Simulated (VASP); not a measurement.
## A slab model of a single sheet of Bi2Te3

How does a single sheet of Bi2Te3 behave as a surface?

Program: VASP 6.6.1. Level of theory: r2SCAN; plane waves and PAW (Te, Bi). Results are calculated unless marked as measured.

**1. The structure**

The cell holds 5 atoms: 3 Te and 2 Bi. Its edges and angles: a = 4.386 Å, b = 4.386 Å, c = 22.553 Å, α = 90.0°, β = 90.0°, γ = 120.0°. It derives from Bi2Te3 (Tellurobismuthite). 1 sheet cut from a layered arrangement of the crystal. Vacuum lies along c.

Coordinates:

```cif
data_structure
_symmetry_space_group_name_H-M 'P 1'
_symmetry_Int_Tables_number 1
_cell_length_a 4.3860
_cell_length_b 4.3860
_cell_length_c 22.5531
_cell_angle_alpha 90.000
_cell_angle_beta 90.000
_cell_angle_gamma 120.000
_cell_volume 375.73
loop_
_atom_site_label
_atom_site_type_symbol
_atom_site_fract_x
_atom_site_fract_y
_atom_site_fract_z
_atom_site_occupancy
Te1 Te 0.33333 0.66667 0.66745 1
Te2 Te 0.66667 0.33333 0.50000 1
Te3 Te 0.00000 0.00000 0.33255 1
Bi4 Bi 0.00000 0.00000 0.59015 1
Bi5 Bi 0.33333 0.66667 0.40985 1
```

**2. Relaxing the slab**

All atoms relax at the fixed cell.

INCAR reads:

```
SYSTEM = Bi2Te3
PREC = Normal
ENCUT = 300
EDIFF = 1E-05
NELM = 120
ISMEAR = 0
SIGMA = 0.05
LREAL = .FALSE.
ALGO = Normal
METAGGA = R2SCAN
LASPH = .TRUE.
NBANDS = 20
LORBIT = 11
LWAVE = .FALSE.
LCHARG = .FALSE.
KPAR = 2
IBRION = 2
NSW = 40
ISIF = 2
EDIFFG = -0.03
POTIM = 0.4
MAXMIX = 40
IDIPOL = 3
LDIPOL = .TRUE.
DIPOL = 0.5 0.5 0.5
```

POSCAR reads:

```
Bi2Te3
1.0
    4.3860000000      0.0000000000      0.0000000000
   -2.1930000000      3.7983874210      0.0000000000
    0.0000000000      0.0000000000     22.5530903334
Te Bi
3 2
Direct
    0.3333333330      0.6666666670      0.6674513390
    0.6666666670      0.3333333330      0.5000000000
    0.0000000000      0.0000000000      0.3325486610
    0.0000000000      0.0000000000      0.5901487690
    0.3333333330      0.6666666670      0.4098512310
```

KPOINTS reads:

```
Automatic mesh
0
Gamma
6 6 1
0 0 0
```

Potentials, in the order of the species: Te and Bi (PBE family, release 64).

Launch:

```sh
$ mpirun -np 2 vasp_std
```

What it wrote:

```text
[banner, memory and clock lines left out]
running    2 mpi-ranks, on    1 nodes
 distrk:  each k-point on    1 cores,    2 groups
 distr:  one band on    1 cores,    1 groups

 POSCAR found type information on POSCAR TeBi
 POSCAR found :  2 types and       5 ions
|                                                                             |
|               ----> ADVICE to this user running VASP <----                  |
|                                                                             |
|     You enforced a specific xc type in the INCAR file but a different       |
|     [... a line on the potential file left out ...]
|     I HOPE YOU KNOW WHAT YOU ARE DOING!                                     |
|                                                                             |

 LDA part: xc-table for (None), standard interpolation
 POSCAR, INCAR and KPOINTS ok, starting setup
 FFT: planning ... GRIDC
 FFT: planning ... GRID_SOFT
 FFT: planning ... GRID
 WAVECAR not read
 entering main loop
       N       E                     dE             d eps       ncg     rms          rms(c)
DAV:   1    -0.328252961043E+02   -0.32825E+02   -0.68148E+03   280   0.665E+02
DAV:   2    -0.182870235845E+03   -0.15004E+03   -0.14756E+03   440   0.141E+02
DAV:   3    -0.197842340700E+03   -0.14972E+02   -0.14870E+02   328   0.521E+01
DAV:   4    -0.198506185525E+03   -0.66384E+00   -0.66274E+00   448   0.121E+01
DAV:   5    -0.198513742250E+03   -0.75567E-02   -0.75547E-02   400   0.154E+00    0.682E+00
DAV:   6    -0.194416924768E+03    0.40968E+01   -0.17002E+00   312   0.639E+00    0.566E+00
DAV:   7    -0.194491033853E+03   -0.74109E-01   -0.41491E-01   336   0.335E+00    0.225E+00
DAV:   8    -0.194517009352E+03   -0.25975E-01   -0.92740E-02   304   0.141E+00    0.854E-01
DAV:   9    -0.194515233631E+03    0.17757E-02   -0.63625E-03   336   0.643E-01    0.431E-01
DAV:  10    -0.194515812475E+03   -0.57884E-03   -0.57843E-03   312   0.339E-01    0.155E-01
DAV:  11    -0.194515790534E+03    0.21940E-04   -0.69261E-04   316   0.148E-01    0.123E-01
DAV:  12    -0.194515852580E+03   -0.62046E-04   -0.10214E-04   380   0.523E-02    0.555E-02
DAV:  13    -0.194515936777E+03   -0.84197E-04   -0.41081E-05   304   0.386E-02    0.789E-03
DAV:  14    -0.194515958058E+03   -0.21280E-04   -0.35536E-06   168   0.123E-02    0.836E-03
DAV:  15    -0.194516031009E+03   -0.72951E-04   -0.17636E-05   292   0.215E-02    0.795E-03
DAV:  16    -0.194516040629E+03   -0.96208E-05   -0.19042E-06   180   0.120E-02
   1 F= -.19451604E+03 E0= -.19451604E+03  d E =-.194516E+03
 curvature:   0.00 expect dE= 0.000E+00 dE for cont linesearch  0.000E+00
 trial: gam= 0.00000 g(F)=  0.539E-02 g(S)=  0.000E+00 ort = 0.000E+00 (trialstep = 0.100E+01)
 search vector abs. value=  0.539E-02
 bond charge predicted
       N       E                     dE             d eps       ncg     rms          rms(c)
DAV:   1    -0.194519418937E+03   -0.33879E-02   -0.62918E-02   284   0.127E+00    0.118E-01
DAV:   2    -0.194519971486E+03   -0.55255E-03   -0.55642E-03   352   0.384E-01    0.102E-01
DAV:   3    -0.194519993524E+03   -0.22038E-04   -0.38181E-04   320   0.983E-02    0.514E-02
DAV:   4    -0.194520068069E+03   -0.74546E-04   -0.64024E-05   320   0.417E-02    0.241E-02
DAV:   5    -0.194520075742E+03   -0.76733E-05   -0.80900E-06   204   0.178E-02
   2 F= -.19452008E+03 E0= -.19452008E+03  d E =-.403511E-02
[...]
3 F= -.19452120E+03 E0= -.19452120E+03  d E =-.515818E-02
[...]
4 F= -.19452123E+03 E0= -.19452123E+03  d E =-.519146E-02
 curvature:  -0.94 expect dE=-0.891E-04 dE for cont linesearch -0.146E-08
 trial: gam= 0.01815 g(F)=  0.949E-04 g(S)=  0.000E+00 ort =-0.290E-05 (trialstep = 0.118E+01)
 search vector abs. value=  0.966E-04
 bond charge predicted
       N       E                     dE             d eps       ncg     rms          rms(c)
DAV:   1    -0.194521312975E+03   -0.82634E-04   -0.20531E-03   280   0.213E-01    0.151E-02
DAV:   2    -0.194521331975E+03   -0.18999E-04   -0.11987E-04   304   0.535E-02    0.242E-02
DAV:   3    -0.194521336506E+03   -0.45309E-05   -0.64870E-06   232   0.163E-02
   5 F= -.19452134E+03 E0= -.19452134E+03  d E =-.104421E-03
 ZBRENT: can't locate minimum, use default step
 trial-energy change:   -0.000104  1 .order   -0.000107   -0.000112   -0.000102
 step:   4.7138(harm= 13.9755)  dis= 0.00516  next Energy=  -194.521895 (dE=-0.663E-03)
 reached required accuracy - stopping structural energy minimisation
```

It took 65 s on 2 MPI ranks of Intel Xeon Platinum 8488C (Sapphire Rapids), shared host; peak memory 0.41 GiB; 2.1 min of CPU time.

Lines that name or quote the potential files are left out of all logs, and their timing lines are given in words.

Parts of OUTCAR (step 2):

```text
ion  position               nearest neighbor table
   1  0.333  0.667  0.667-   4 3.07   4 3.07   4 3.07
   2  0.667  0.333  0.500-   5 3.25   4 3.25   5 3.25   4 3.25   4 3.25   5 3.25
   3  0.000  0.000  0.333-   5 3.07   5 3.07   5 3.07
   4  0.000  0.000  0.590-   1 3.07   1 3.07   1 3.07   2 3.25   2 3.25   2 3.25
   5  0.333  0.667  0.410-   3 3.07   3 3.07   3 3.07   2 3.25   2 3.25   2 3.25

  LATTYP: Found a hexagonal cell.
 ALAT       =     4.3860000000
 C/A-ratio  =     5.1420634595

 Subroutine GETGRP returns: Found 12 space group operations
 (whereof  6 operations were pure point group operations)

The static configuration has the point symmetry C_3v.
 The point group associated with its full space group is D_3d.

 Found      7 irreducible k-points:

   k-points           NKPTS =      7   k-points in BZ     NKDIM =      7   number of bands    NBANDS=     20

   dimension x,y,z NGX =    20 NGY =   20 NGZ =   96
   dimension x,y,z NGXF=    40 NGYF=   40 NGZF=  192

   ENCUT  =  300.0 eV  22.05 Ry    4.70 a.u.   6.19  6.19 31.85*2*pi/ulx,y,z

   NELECT =      28.0000    total number of electrons

 k-points in reciprocal lattice and weights: Automatic mesh
   0.00000000  0.00000000  0.00000000       0.028
   0.16666667 -0.00000000  0.00000000       0.167
   0.33333333  0.00000000  0.00000000       0.167
   0.50000000  0.00000000  0.00000000       0.083
   0.16666667  0.16666667  0.00000000       0.167
   0.33333333  0.16666667  0.00000000       0.333
   0.33333333  0.33333333  0.00000000       0.056

 dipolmoment           0.000000      0.000000      0.000002 electrons x Angstroem

 average (electrostatic) potential at core
       1 -99.3342       2 -99.1718       3 -99.3343       4 -72.5238       5 -72.5238

 E-fermi :  -0.6787

 k-point     1 :       0.0000    0.0000    0.0000
  band No.  band energies     occupation
    ...
     10      -1.8237      2.00000
     11      -1.6517      2.00000
     12      -1.2989      2.00000
     13      -1.2332      2.00000
     14      -1.2332      2.00000
     15       0.4148      0.00000
     16       0.8532      0.00000
     17       0.8532      0.00000
     18       1.7915      0.00000
     19       1.8441      0.00000
    ...

 k-point     2 :       0.1667   -0.0000    0.0000
  band No.  band energies     occupation
    ...
     10      -2.1688      2.00000
     11      -2.1529      2.00000
     12      -1.2291      2.00000
     13      -1.1807      2.00000
     14      -0.9030      2.00000
     15       0.8139      0.00000
     16       1.2173      0.00000
     17       1.3647      0.00000
     18       2.1332      0.00000
     19       2.2651      0.00000
    ...

 k-point     3 :       0.3333    0.0000    0.0000
  band No.  band energies     occupation
    ...
     10      -2.7216      2.00000
     11      -2.4565      2.00000
     12      -1.8447      2.00000
     13      -1.3449      2.00000
     14      -1.2702      2.00000
     15       0.9456      0.00000
     16       1.5481      0.00000
     17       1.7663      0.00000
     18       2.6416      0.00000
     19       2.9545      0.00000
    ...

  Total        0.3958608      0.3958608      0.2399635      0.0000000      0.0000000      0.0000000
  in kB        1.6880261      1.6880261      1.0232503      0.0000000      0.0000000      0.0000000
  external PRESSURE =       1.4664341 kB  Pullay stress =       0.0000000 kB

  energy-cutoff  :      300.00
  volume of cell :      375.73
      direct lattice vectors                 reciprocal lattice vectors
     4.386000000  0.000000000  0.000000000     0.227998176  0.131634808  0.000000000
    -2.193000000  3.798387421  0.000000000     0.000000000  0.263269617  0.000000000
     0.000000000  0.000000000 22.553090333     0.000000000  0.000000000  0.044339822

 POSITION                                       TOTAL-FORCE (eV/Angst)
 -----------------------------------------------------------------------------------
     -0.00000      2.53226     15.04497         0.000000     -0.000000      0.027553
      2.19300      1.26613     11.27655        -0.000000     -0.000000     -0.000000
     -0.00000      0.00000      7.50812        -0.000000     -0.000000     -0.027553
      0.00000      0.00000     13.32749        -0.000000      0.000000      0.016280
     -0.00000      2.53226      9.22560         0.000000     -0.000000     -0.016280
 -----------------------------------------------------------------------------------
    total drift:                                0.000002     -0.000001     -0.000069

  FREE ENERGIE OF THE ION-ELECTRON SYSTEM (eV)
  ---------------------------------------------------
  free  energy   TOTEN  =      -194.5213365056 eV

  energy  without entropy=     -194.5213365055  energy(sigma->0) =     -194.52133651

 reached required accuracy - stopping structural energy minimisation

 vacuum level on the upper side and lower side of the slab         4.752         4.750

 total charge
# of ion       s       p       d       tot
------------------------------------------
    1        1.396   1.977   0.019   3.391
    2        1.381   2.035   0.021   3.437
    3        1.396   1.977   0.019   3.391
    4        1.765   1.548   0.132   3.445
    5        1.765   1.548   0.132   3.445
--------------------------------------------------
tot          7.703   9.084   0.323  17.110

[... 3 further parts left out ...]
```

The gap is read on the k-mesh alone, so it is an upper bound where the band edges lie off the mesh. The PAW data sets were made with PBE, which is usual practice but a small mismatch for other functionals. The data set Bi keeps the semicore shell frozen, which is cheaper and a little less accurate. The run keeps the 12 symmetry operations of its start, so it cannot find a distortion of lower symmetry.

The steps of the relaxation:

```tsv
step	energy less that of the first step (eV)	largest force (eV/Å)
1	0.0000	0.2307
2	-0.0040	0.1178
3	-0.0052	0.0337
4	-0.0052	0.0307
5	-0.0053	0.0276
```

The atoms that moved most (Å):

```tsv
atom	dx	dy	dz	length
Bi5	0.000	0.000	-0.018	0.018
Bi4	0.000	0.000	0.018	0.018
Te1	0.000	0.000	-0.008	0.008
Te3	0.000	0.000	0.008	0.008
```

The relaxed structure:

```xyz
5
Lattice="4.3860 0.0000 0.0000 -2.1930 3.7984 0.0000 0.0000 0.0000 22.5531" Properties=species:S:1:pos:R:3
Te    0.0000    2.5323   15.0450
Te    2.1930    1.2661   11.2765
Te    0.0000    0.0000    7.5081
Bi    0.0000    0.0000   13.3275
Bi    0.0000    2.5323    9.2256
```

This step gave:

* electronic cycles: 31
* electrons: 28
* free energy (TOTEN): -194.5213 eV
* Fermi energy: -0.6787 eV
* labelled metallic, from the levels on this mesh: no
* dipole moment: 0, 0, 2.00e-6 e·Å
* gap on the k-mesh: 1.318 eV
* least direct gap on the k-mesh: 1.648 eV

The run ended after 5 ionic steps, 0.005 eV below its first step, once the forces on the free atoms met EDIFFG = -0.03.

Only the dipole across the slab is computed (IDIPOL = 3); zeros along the plane are no results.

[end of part 1 of 3]

[Lines on the potential files, build, host, timing and source positions are cut from VASP's logs without a mark.]

[Logs are printed without paths, hosts, clocks, repeated set-up lines and the standing remarks that a program may print on its own settings, such as how far it seeks lower states.]

[Hosts, paths, dates, database ids (printed as entryN), source tags and the programs' standing remarks are cut or masked in the printed files.]

[In band tables of VASP the shares of atoms and orbitals are scaled to a sum of 1 inside the atoms' spheres.]

[Runs that stopped without an error message from VASP are left out.]
